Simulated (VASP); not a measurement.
# Se (Cmcm) in VASP: notebook, part 5 of 6

VASP 6.6.1. Earlier steps stand in the parts before.

## 70. Equation of state, PBE, 26.76 Å³/atom

File INCAR:

```
SYSTEM = Se
ADDGRID = .FALSE.
ALGO = Normal
EDIFF = 1E-6
ENCUT = 520
GGA = PE
ISIF = 2
ISMEAR = 0
LASPH = .TRUE.
LCHARG = .FALSE.
LREAL = .FALSE.
LWAVE = .FALSE.
NELM = 100
PREC = Accurate
SIGMA = 0.05
```

File KPOINTS:

```
k-points
0
G
  6 6 4
  0 0 0
```

File POSCAR:

```
Se
1.0
    1.4080749757     -4.0789954923      0.0000000000
    1.4080749757      4.0789954923      0.0000000000
    0.0000000000      0.0000000000      4.6591119094
Se
2
Direct
    0.0643446800      0.9356553200      0.2500000000
    0.9356553200      0.0643446800      0.7500000000
```

The run is started by

```sh
$ cat potpaw_PBE.64/Se/POTCAR > POTCAR
$ mpirun -np 1 vasp_std > vasp.out
```

Wall time 11 s (1 thread of Intel Xeon Platinum 8488C (Sapphire Rapids), shared host); peak memory 0.18 GiB.

These settings aren't checked as converged: the numbers below hold their error.

What came out:

```
Free energy            : -6.6611 eV
Pressure               : -0.1 GPa
Largest force          : 0.449 eV/Å
Band gap on the k mesh : none (metal or under the smearing width)
```

Caveat: the k mesh is coarse (spacing up to 0.39 Å⁻¹), so the values aren't converged.

## 71. Equation of state, PBE, 25.20 Å³/atom

Changes to INCAR since step 70:

```diff
@@ -4,3 +4,3 @@
 EDIFF = 1E-6
-ENCUT = 520
+ENCUT = 280
 GGA = PE
```

File KPOINTS:

```
k-points
0
G
  9 9 5
  0 0 0
```

File POSCAR:

```
Se
1.0
    1.3801849375     -3.9982019677      0.0000000000
    1.3801849375      3.9982019677      0.0000000000
    0.0000000000      0.0000000000      4.5668278966
Se
2
Direct
    0.0643446800      0.9356553200      0.2500000000
    0.9356553200      0.0643446800      0.7500000000
```

The run is started by

```sh
$ cat potpaw_PBE.64/Se/POTCAR > POTCAR
$ mpirun -np 1 vasp_std > vasp.out
```

Wall time 7.4 s (1 thread of Intel Xeon Platinum 8488C (Sapphire Rapids), shared host); peak memory 0.14 GiB.

The run converged, but some of its settings lie outside the range that counts as converged, so its numbers aren't taken as properties of the crystal.

Results:

```
Free energy            : -6.6150 eV
Pressure               : 3.7 GPa
Largest force          : 0.174 eV/Å
Band gap on the k mesh : none (metal or under the smearing width)
```

## 72. Equation of state, PBE, 26.76 Å³/atom

INCAR is that of step 71.

KPOINTS is that of step 71.

File POSCAR:

```
Se
1.0
    1.4080749757     -4.0789954923      0.0000000000
    1.4080749757      4.0789954923      0.0000000000
    0.0000000000      0.0000000000      4.6591119094
Se
2
Direct
    0.0643446800      0.9356553200      0.2500000000
    0.9356553200      0.0643446800      0.7500000000
```

Potentials or basis: VASP PAW PBE potentials, release 64 (Se).

The run is started by

```sh
$ cat potpaw_PBE.64/Se/POTCAR > POTCAR
$ mpirun -np 1 vasp_std > vasp.out
```

Run time: 7.6 s. Hardware: 1 thread of Intel Xeon Platinum 8488C (Sapphire Rapids), shared host; peak memory 0.14 GiB.

The run converged, but some of its settings lie outside the range that counts as converged, so its numbers aren't taken as properties of the crystal.

What came out:

- Free energy: -6.6499 eV
- Pressure: 0.1 GPa
- Largest force: 0.058 eV/Å
- Band gap on the k mesh: none (metal or under the smearing width)

## 73. Equation of state, PBE, 25.20 Å³/atom

Changes to INCAR since step 72:

```diff
@@ -4,3 +4,3 @@
 EDIFF = 1E-6
-ENCUT = 280
+ENCUT = 460
 GGA = PE
```

File KPOINTS:

```
k-points
0
G
  7 7 4
  0 0 0
```

File POSCAR:

```
Se
1.0
    1.3801849375     -3.9982019677      0.0000000000
    1.3801849375      3.9982019677      0.0000000000
    0.0000000000      0.0000000000      4.5668278966
Se
2
Direct
    0.0643446800      0.9356553200      0.2500000000
    0.9356553200      0.0643446800      0.7500000000
```

The run is started by

```sh
$ cat potpaw_PBE.64/Se/POTCAR > POTCAR
$ mpirun -np 1 vasp_std > vasp.out
```

Run time: 11 s. Hardware: 1 thread of Intel Xeon Platinum 8488C (Sapphire Rapids), shared host; peak memory 0.17 GiB.

The run converged, but some of its settings lie outside the range that counts as converged, so its numbers aren't taken as properties of the crystal.

What came out:

* Free energy: -6.6247 eV
* Pressure: 4.0 GPa
* Largest force: 0.091 eV/Å
* Band gap on the k mesh: none (metal or under the smearing width)

## 74. Equation of state, PBE, 26.76 Å³/atom

INCAR is that of step 73.

KPOINTS is that of step 73.

File POSCAR:

```
Se
1.0
    1.4080749757     -4.0789954923      0.0000000000
    1.4080749757      4.0789954923      0.0000000000
    0.0000000000      0.0000000000      4.6591119094
Se
2
Direct
    0.0643446800      0.9356553200      0.2500000000
    0.9356553200      0.0643446800      0.7500000000
```

The run is started by

```sh
$ cat potpaw_PBE.64/Se/POTCAR > POTCAR
$ mpirun -np 1 vasp_std > vasp.out
```

Run time: 13 s. Hardware: 1 thread of Intel Xeon Platinum 8488C (Sapphire Rapids), shared host; peak memory 0.17 GiB.

The run converged, but some of its settings lie outside the range that counts as converged, so its numbers aren't taken as properties of the crystal.

What came out:

```yaml
Free_energy: -6.6640 eV
Pressure: 0.2 GPa
Largest_force: 0.176 eV/Å
Band_gap_on_the_k_mesh: none (metal or under the smearing width)
```

## 75. Equation of state, PBE, 25.20 Å³/atom

Changes to INCAR since step 74:

```diff
@@ -4,3 +4,3 @@
 EDIFF = 1E-6
-ENCUT = 460
+ENCUT = 520
 GGA = PE
```

KPOINTS is that of step 74.

File POSCAR:

```
Se
1.0
    1.3801849375     -3.9982019677      0.0000000000
    1.3801849375      3.9982019677      0.0000000000
    0.0000000000      0.0000000000      4.5668278966
Se
2
Direct
    0.0643446800      0.9356553200      0.2500000000
    0.9356553200      0.0643446800      0.7500000000
```

Potentials or basis: VASP PAW PBE potentials, release 64 (Se).

The run is started by

```sh
$ cat potpaw_PBE.64/Se/POTCAR > POTCAR
$ mpirun -np 1 vasp_std > vasp.out
```

It took 11 s on 1 thread of Intel Xeon Platinum 8488C (Sapphire Rapids), shared host; peak memory 0.18 GiB.

These settings aren't checked as converged: the numbers below hold their error.

What came out:

```
Free energy            : -6.6248 eV
Pressure               : 4.0 GPa
Largest force          : 0.091 eV/Å
Band gap on the k mesh : none (metal or under the smearing width)
```

## 76. Equation of state, PBE, 26.76 Å³/atom

INCAR is that of step 75.

KPOINTS is that of step 75.

File POSCAR:

```
Se
1.0
    1.4080749757     -4.0789954923      0.0000000000
    1.4080749757      4.0789954923      0.0000000000
    0.0000000000      0.0000000000      4.6591119094
Se
2
Direct
    0.0643446800      0.9356553200      0.2500000000
    0.9356553200      0.0643446800      0.7500000000
```

The run is started by

```sh
$ cat potpaw_PBE.64/Se/POTCAR > POTCAR
$ mpirun -np 1 vasp_std > vasp.out
```

Wall time 11 s (1 thread of Intel Xeon Platinum 8488C (Sapphire Rapids), shared host); peak memory 0.18 GiB.

The run converged, but some of its settings lie outside the range that counts as converged, so its numbers aren't taken as properties of the crystal.

Results:

```yaml
Free_energy: -6.6641 eV
Pressure: 0.2 GPa
Largest_force: 0.176 eV/Å
Band_gap_on_the_k_mesh: none (metal or under the smearing width)
```

## 77. Equation of state, PBE, 25.20 Å³/atom

Changes to INCAR since step 76:

```diff
@@ -4,3 +4,3 @@
 EDIFF = 1E-6
-ENCUT = 520
+ENCUT = 650
 GGA = PE
```

File KPOINTS:

```
k-points
0
G
  6 6 4
  0 0 0
```

File POSCAR:

```
Se
1.0
    1.3801849375     -3.9982019677      0.0000000000
    1.3801849375      3.9982019677      0.0000000000
    0.0000000000      0.0000000000      4.5668278966
Se
2
Direct
    0.0643446800      0.9356553200      0.2500000000
    0.9356553200      0.0643446800      0.7500000000
```

The run is started by

```sh
$ cat potpaw_PBE.64/Se/POTCAR > POTCAR
$ mpirun -np 1 vasp_std > vasp.out
```

It took 14 s on 1 thread of Intel Xeon Platinum 8488C (Sapphire Rapids), shared host; peak memory 0.22 GiB.

The run converged, but some of its settings lie outside the range that counts as converged, so its numbers aren't taken as properties of the crystal.

Results:

```
Free energy            : -6.6287 eV
Pressure               : 3.6 GPa
Largest force          : 0.198 eV/Å
Band gap on the k mesh : none (metal or under the smearing width)
```

Caveat: the k mesh is coarse (spacing up to 0.40 Å⁻¹), so the values aren't converged.

## 78. Equation of state, PBE, 26.76 Å³/atom

INCAR is that of step 77.

KPOINTS is that of step 77.

File POSCAR:

```
Se
1.0
    1.4080749757     -4.0789954923      0.0000000000
    1.4080749757      4.0789954923      0.0000000000
    0.0000000000      0.0000000000      4.6591119094
Se
2
Direct
    0.0643446800      0.9356553200      0.2500000000
    0.9356553200      0.0643446800      0.7500000000
```

Potentials or basis: VASP PAW PBE potentials, release 64 (Se).

The run is started by

```sh
$ cat potpaw_PBE.64/Se/POTCAR > POTCAR
$ mpirun -np 1 vasp_std > vasp.out
```

It took 15 s on 1 thread of Intel Xeon Platinum 8488C (Sapphire Rapids), shared host; peak memory 0.22 GiB.

These settings aren't checked as converged: the numbers below hold their error.

What came out:

```
Free energy            : -6.6611 eV
Pressure               : -0.1 GPa
Largest force          : 0.449 eV/Å
Band gap on the k mesh : none (metal or under the smearing width)
```

Caveat: the k mesh is coarse (spacing up to 0.39 Å⁻¹), so the values aren't converged.

## 79. Equation of state, PBE, 25.20 Å³/atom

Changes to INCAR since step 78:

```diff
@@ -4,3 +4,3 @@
 EDIFF = 1E-6
-ENCUT = 650
+ENCUT = 340
 GGA = PE
```

File KPOINTS:

```
k-points
0
G
  9 9 5
  0 0 0
```

File POSCAR:

```
Se
1.0
    1.3801849375     -3.9982019677      0.0000000000
    1.3801849375      3.9982019677      0.0000000000
    0.0000000000      0.0000000000      4.5668278966
Se
2
Direct
    0.0643446800      0.9356553200      0.2500000000
    0.9356553200      0.0643446800      0.7500000000
```

The run is started by

```sh
$ cat potpaw_PBE.64/Se/POTCAR > POTCAR
$ mpirun -np 1 vasp_std > vasp.out
```

It took 12 s on 1 thread of Intel Xeon Platinum 8488C (Sapphire Rapids), shared host; peak memory 0.16 GiB.

These settings aren't checked as converged: the numbers below hold their error.

What came out:

```
Free energy            : -6.6157 eV
Pressure               : 3.7 GPa
Largest force          : 0.173 eV/Å
Band gap on the k mesh : none (metal or under the smearing width)
```

## 80. Equation of state, PBE, 26.76 Å³/atom

INCAR is that of step 79.

KPOINTS is that of step 79.

File POSCAR:

```
Se
1.0
    1.4080749757     -4.0789954923      0.0000000000
    1.4080749757      4.0789954923      0.0000000000
    0.0000000000      0.0000000000      4.6591119094
Se
2
Direct
    0.0643446800      0.9356553200      0.2500000000
    0.9356553200      0.0643446800      0.7500000000
```

The run is started by

```sh
$ cat potpaw_PBE.64/Se/POTCAR > POTCAR
$ mpirun -np 1 vasp_std > vasp.out
```

Wall time 12 s (1 thread of Intel Xeon Platinum 8488C (Sapphire Rapids), shared host); peak memory 0.16 GiB.

The run converged, but some of its settings lie outside the range that counts as converged, so its numbers aren't taken as properties of the crystal.

Results:

| Item | Value |
| --- | --- |
| Free energy | -6.6504 eV |
| Pressure | 0.1 GPa |
| Largest force | 0.059 eV/Å |
| Band gap on the k mesh | none (metal or under the smearing width) |

## 81. Equation of state, PBE, 25.20 Å³/atom

Changes to INCAR since step 80:

```diff
@@ -4,3 +4,3 @@
 EDIFF = 1E-6
-ENCUT = 340
+ENCUT = 400
 GGA = PE
```

KPOINTS is that of step 80.

File POSCAR:

```
Se
1.0
    1.3801849375     -3.9982019677      0.0000000000
    1.3801849375      3.9982019677      0.0000000000
    0.0000000000      0.0000000000      4.5668278966
Se
2
Direct
    0.0643446800      0.9356553200      0.2500000000
    0.9356553200      0.0643446800      0.7500000000
```

Potentials or basis: VASP PAW PBE potentials, release 64 (Se).

The run is started by

```sh
$ cat potpaw_PBE.64/Se/POTCAR > POTCAR
$ mpirun -np 1 vasp_std > vasp.out
```

Wall time 13 s (1 thread of Intel Xeon Platinum 8488C (Sapphire Rapids), shared host); peak memory 0.16 GiB.

These settings aren't checked as converged: the numbers below hold their error.

Results:

| Item | Value |
| --- | --- |
| Free energy | -6.6155 eV |
| Pressure | 3.6 GPa |
| Largest force | 0.173 eV/Å |
| Band gap on the k mesh | none (metal or under the smearing width) |

## 82. Equation of state, PBE, 26.76 Å³/atom

INCAR is that of step 81.

KPOINTS is that of step 81.

File POSCAR:

```
Se
1.0
    1.4080749757     -4.0789954923      0.0000000000
    1.4080749757      4.0789954923      0.0000000000
    0.0000000000      0.0000000000      4.6591119094
Se
2
Direct
    0.0643446800      0.9356553200      0.2500000000
    0.9356553200      0.0643446800      0.7500000000
```

The run is started by

```sh
$ cat potpaw_PBE.64/Se/POTCAR > POTCAR
$ mpirun -np 1 vasp_std > vasp.out
```

Run time: 13 s. Hardware: 1 thread of Intel Xeon Platinum 8488C (Sapphire Rapids), shared host; peak memory 0.17 GiB.

The run converged, but some of its settings lie outside the range that counts as converged, so its numbers aren't taken as properties of the crystal.

What came out:

| Property | Result |
| --- | --- |
| Free energy | -6.6502 eV |
| Pressure | 0.0 GPa |
| Largest force | 0.060 eV/Å |
| Band gap on the k mesh | none (metal or under the smearing width) |

## 83. Equation of state, PBE, 25.20 Å³/atom

Changes to INCAR since step 82:

```diff
@@ -4,3 +4,3 @@
 EDIFF = 1E-6
-ENCUT = 400
+ENCUT = 900
 GGA = PE
```

File KPOINTS:

```
k-points
0
G
  6 6 4
  0 0 0
```

File POSCAR:

```
Se
1.0
    1.3801849375     -3.9982019677      0.0000000000
    1.3801849375      3.9982019677      0.0000000000
    0.0000000000      0.0000000000      4.5668278966
Se
2
Direct
    0.0643446800      0.9356553200      0.2500000000
    0.9356553200      0.0643446800      0.7500000000
```

The run is started by

```sh
$ cat potpaw_PBE.64/Se/POTCAR > POTCAR
$ mpirun -np 1 vasp_std > vasp.out
```

Wall time 27 s (1 thread of Intel Xeon Platinum 8488C (Sapphire Rapids), shared host); peak memory 0.28 GiB.

These settings aren't checked as converged: the numbers below hold their error.

What came out:

| Quantity | Value |
| --- | --- |
| Free energy | -6.6288 eV |
| Pressure | 3.6 GPa |
| Largest force | 0.198 eV/Å |
| Band gap on the k mesh | none (metal or under the smearing width) |

Caveat: the k mesh is coarse (spacing up to 0.40 Å⁻¹), so the values aren't converged.

## 84. Equation of state, PBE, 26.76 Å³/atom

INCAR is that of step 83.

KPOINTS is that of step 83.

File POSCAR:

```
Se
1.0
    1.4080749757     -4.0789954923      0.0000000000
    1.4080749757      4.0789954923      0.0000000000
    0.0000000000      0.0000000000      4.6591119094
Se
2
Direct
    0.0643446800      0.9356553200      0.2500000000
    0.9356553200      0.0643446800      0.7500000000
```

Potentials or basis: VASP PAW PBE potentials, release 64 (Se).

The run is started by

```sh
$ cat potpaw_PBE.64/Se/POTCAR > POTCAR
$ mpirun -np 1 vasp_std > vasp.out
```

It took 29 s on 1 thread of Intel Xeon Platinum 8488C (Sapphire Rapids), shared host; peak memory 0.29 GiB.

The run converged, but some of its settings lie outside the range that counts as converged, so its numbers aren't taken as properties of the crystal.

What came out:

```
Free energy            : -6.6612 eV
Pressure               : -0.1 GPa
Largest force          : 0.449 eV/Å
Band gap on the k mesh : none (metal or under the smearing width)
```

Caveat: the k mesh is coarse (spacing up to 0.39 Å⁻¹), so the values aren't converged.

## 85. Equation of state, PBE, 25.20 Å³/atom

Changes to INCAR since step 84:

```diff
@@ -4,3 +4,3 @@
 EDIFF = 1E-6
-ENCUT = 900
+ENCUT = 460
 GGA = PE
```

File KPOINTS:

```
k-points
0
G
  9 9 5
  0 0 0
```

File POSCAR:

```
Se
1.0
    1.3801849375     -3.9982019677      0.0000000000
    1.3801849375      3.9982019677      0.0000000000
    0.0000000000      0.0000000000      4.5668278966
Se
2
Direct
    0.0643446800      0.9356553200      0.2500000000
    0.9356553200      0.0643446800      0.7500000000
```

The run is started by

```sh
$ cat potpaw_PBE.64/Se/POTCAR > POTCAR
$ mpirun -np 1 vasp_std > vasp.out
```

Run time: 16 s. Hardware: 1 thread of Intel Xeon Platinum 8488C (Sapphire Rapids), shared host; peak memory 0.18 GiB.

The run converged, but some of its settings lie outside the range that counts as converged, so its numbers aren't taken as properties of the crystal.

What came out:

```yaml
Free_energy: -6.6155 eV
Pressure: 3.7 GPa
Largest_force: 0.172 eV/Å
Band_gap_on_the_k_mesh: none (metal or under the smearing width)
```

## 86. Equation of state, PBE, 26.76 Å³/atom

INCAR is that of step 85.

KPOINTS is that of step 85.

File POSCAR:

```
Se
1.0
    1.4080749757     -4.0789954923      0.0000000000
    1.4080749757      4.0789954923      0.0000000000
    0.0000000000      0.0000000000      4.6591119094
Se
2
Direct
    0.0643446800      0.9356553200      0.2500000000
    0.9356553200      0.0643446800      0.7500000000
```

The run is started by

```sh
$ cat potpaw_PBE.64/Se/POTCAR > POTCAR
$ mpirun -np 1 vasp_std > vasp.out
```

It took 19 s on 1 thread of Intel Xeon Platinum 8488C (Sapphire Rapids), shared host; peak memory 0.18 GiB.

These settings aren't checked as converged: the numbers below hold their error.

What came out:

- Free energy: -6.6502 eV
- Pressure: 0.1 GPa
- Largest force: 0.060 eV/Å
- Band gap on the k mesh: none (metal or under the smearing width)

## 87. Equation of state, PBE, 25.20 Å³/atom

Changes to INCAR since step 86:

```diff
@@ -7,3 +7,3 @@
 ISIF = 2
-ISMEAR = 0
+ISMEAR = -5
 LASPH = .TRUE.
```

KPOINTS is that of step 86.

File POSCAR:

```
Se
1.0
    1.3801849375     -3.9982019677      0.0000000000
    1.3801849375      3.9982019677      0.0000000000
    0.0000000000      0.0000000000      4.5668278966
Se
2
Direct
    0.0643446800      0.9356553200      0.2500000000
    0.9356553200      0.0643446800      0.7500000000
```

Potentials or basis: VASP PAW PBE potentials, release 64 (Se).

The run is started by

```sh
$ cat potpaw_PBE.64/Se/POTCAR > POTCAR
$ mpirun -np 1 vasp_std > vasp.out
```

Run time: 16 s. Hardware: 1 thread of Intel Xeon Platinum 8488C (Sapphire Rapids), shared host; peak memory 0.18 GiB.

The run converged, but some of its settings lie outside the range that counts as converged, so its numbers aren't taken as properties of the crystal.

Results:

```
Free energy            : -6.6241 eV
Pressure               : 3.4 GPa
Largest force          : 0.115 eV/Å
Band gap on the k mesh : none (metal or under the smearing width)
```

Caveat: tetrahedron occupations give inexact forces and stress in metals.

## 88. Equation of state, PBE, 26.76 Å³/atom

INCAR is that of step 87.

KPOINTS is that of step 87.

File POSCAR:

```
Se
1.0
    1.4080749757     -4.0789954923      0.0000000000
    1.4080749757      4.0789954923      0.0000000000
    0.0000000000      0.0000000000      4.6591119094
Se
2
Direct
    0.0643446800      0.9356553200      0.2500000000
    0.9356553200      0.0643446800      0.7500000000
```

The run is started by

```sh
$ cat potpaw_PBE.64/Se/POTCAR > POTCAR
$ mpirun -np 1 vasp_std > vasp.out
```

It took 19 s on 1 thread of Intel Xeon Platinum 8488C (Sapphire Rapids), shared host; peak memory 0.19 GiB.

The run converged, but some of its settings lie outside the range that counts as converged, so its numbers aren't taken as properties of the crystal.

Results:

```yaml
Free_energy: -6.6551 eV
Pressure: -0.1 GPa
Largest_force: 0.137 eV/Å
Band_gap_on_the_k_mesh: none (metal or under the smearing width)
```

Caveat: tetrahedron occupations give inexact forces and stress in metals.

## 89. Equation of state, PBE, 25.20 Å³/atom

Changes to INCAR since step 88:

```diff
@@ -4,6 +4,6 @@
 EDIFF = 1E-6
-ENCUT = 460
+ENCUT = 520
 GGA = PE
 ISIF = 2
-ISMEAR = -5
+ISMEAR = 0
 LASPH = .TRUE.
```

KPOINTS is that of step 88.

File POSCAR:

```
Se
1.0
    1.3801849375     -3.9982019677      0.0000000000
    1.3801849375      3.9982019677      0.0000000000
    0.0000000000      0.0000000000      4.5668278966
Se
2
Direct
    0.0643446800      0.9356553200      0.2500000000
    0.9356553200      0.0643446800      0.7500000000
```

The run is started by

```sh
$ cat potpaw_PBE.64/Se/POTCAR > POTCAR
$ mpirun -np 1 vasp_std > vasp.out
```

Run time: 16 s. Hardware: 1 thread of Intel Xeon Platinum 8488C (Sapphire Rapids), shared host; peak memory 0.19 GiB.

These settings aren't checked as converged: the numbers below hold their error.

Results:

```
Free energy            : -6.6156 eV
Pressure               : 3.7 GPa
Largest force          : 0.172 eV/Å
Band gap on the k mesh : none (metal or under the smearing width)
```

## 90. Equation of state, PBE, 26.76 Å³/atom

INCAR is that of step 89.

KPOINTS is that of step 89.

File POSCAR:

```
Se
1.0
    1.4080749757     -4.0789954923      0.0000000000
    1.4080749757      4.0789954923      0.0000000000
    0.0000000000      0.0000000000      4.6591119094
Se
2
Direct
    0.0643446800      0.9356553200      0.2500000000
    0.9356553200      0.0643446800      0.7500000000
```

Potentials or basis: VASP PAW PBE potentials, release 64 (Se).

The run is started by

```sh
$ cat potpaw_PBE.64/Se/POTCAR > POTCAR
$ mpirun -np 1 vasp_std > vasp.out
```

Run time: 16 s. Hardware: 1 thread of Intel Xeon Platinum 8488C (Sapphire Rapids), shared host; peak memory 0.19 GiB.

These settings aren't checked as converged: the numbers below hold their error.

What came out:

```
Free energy            : -6.6503 eV
Pressure               : 0.1 GPa
Largest force          : 0.060 eV/Å
Band gap on the k mesh : none (metal or under the smearing width)
```

(Continued in part 6 of 6.)
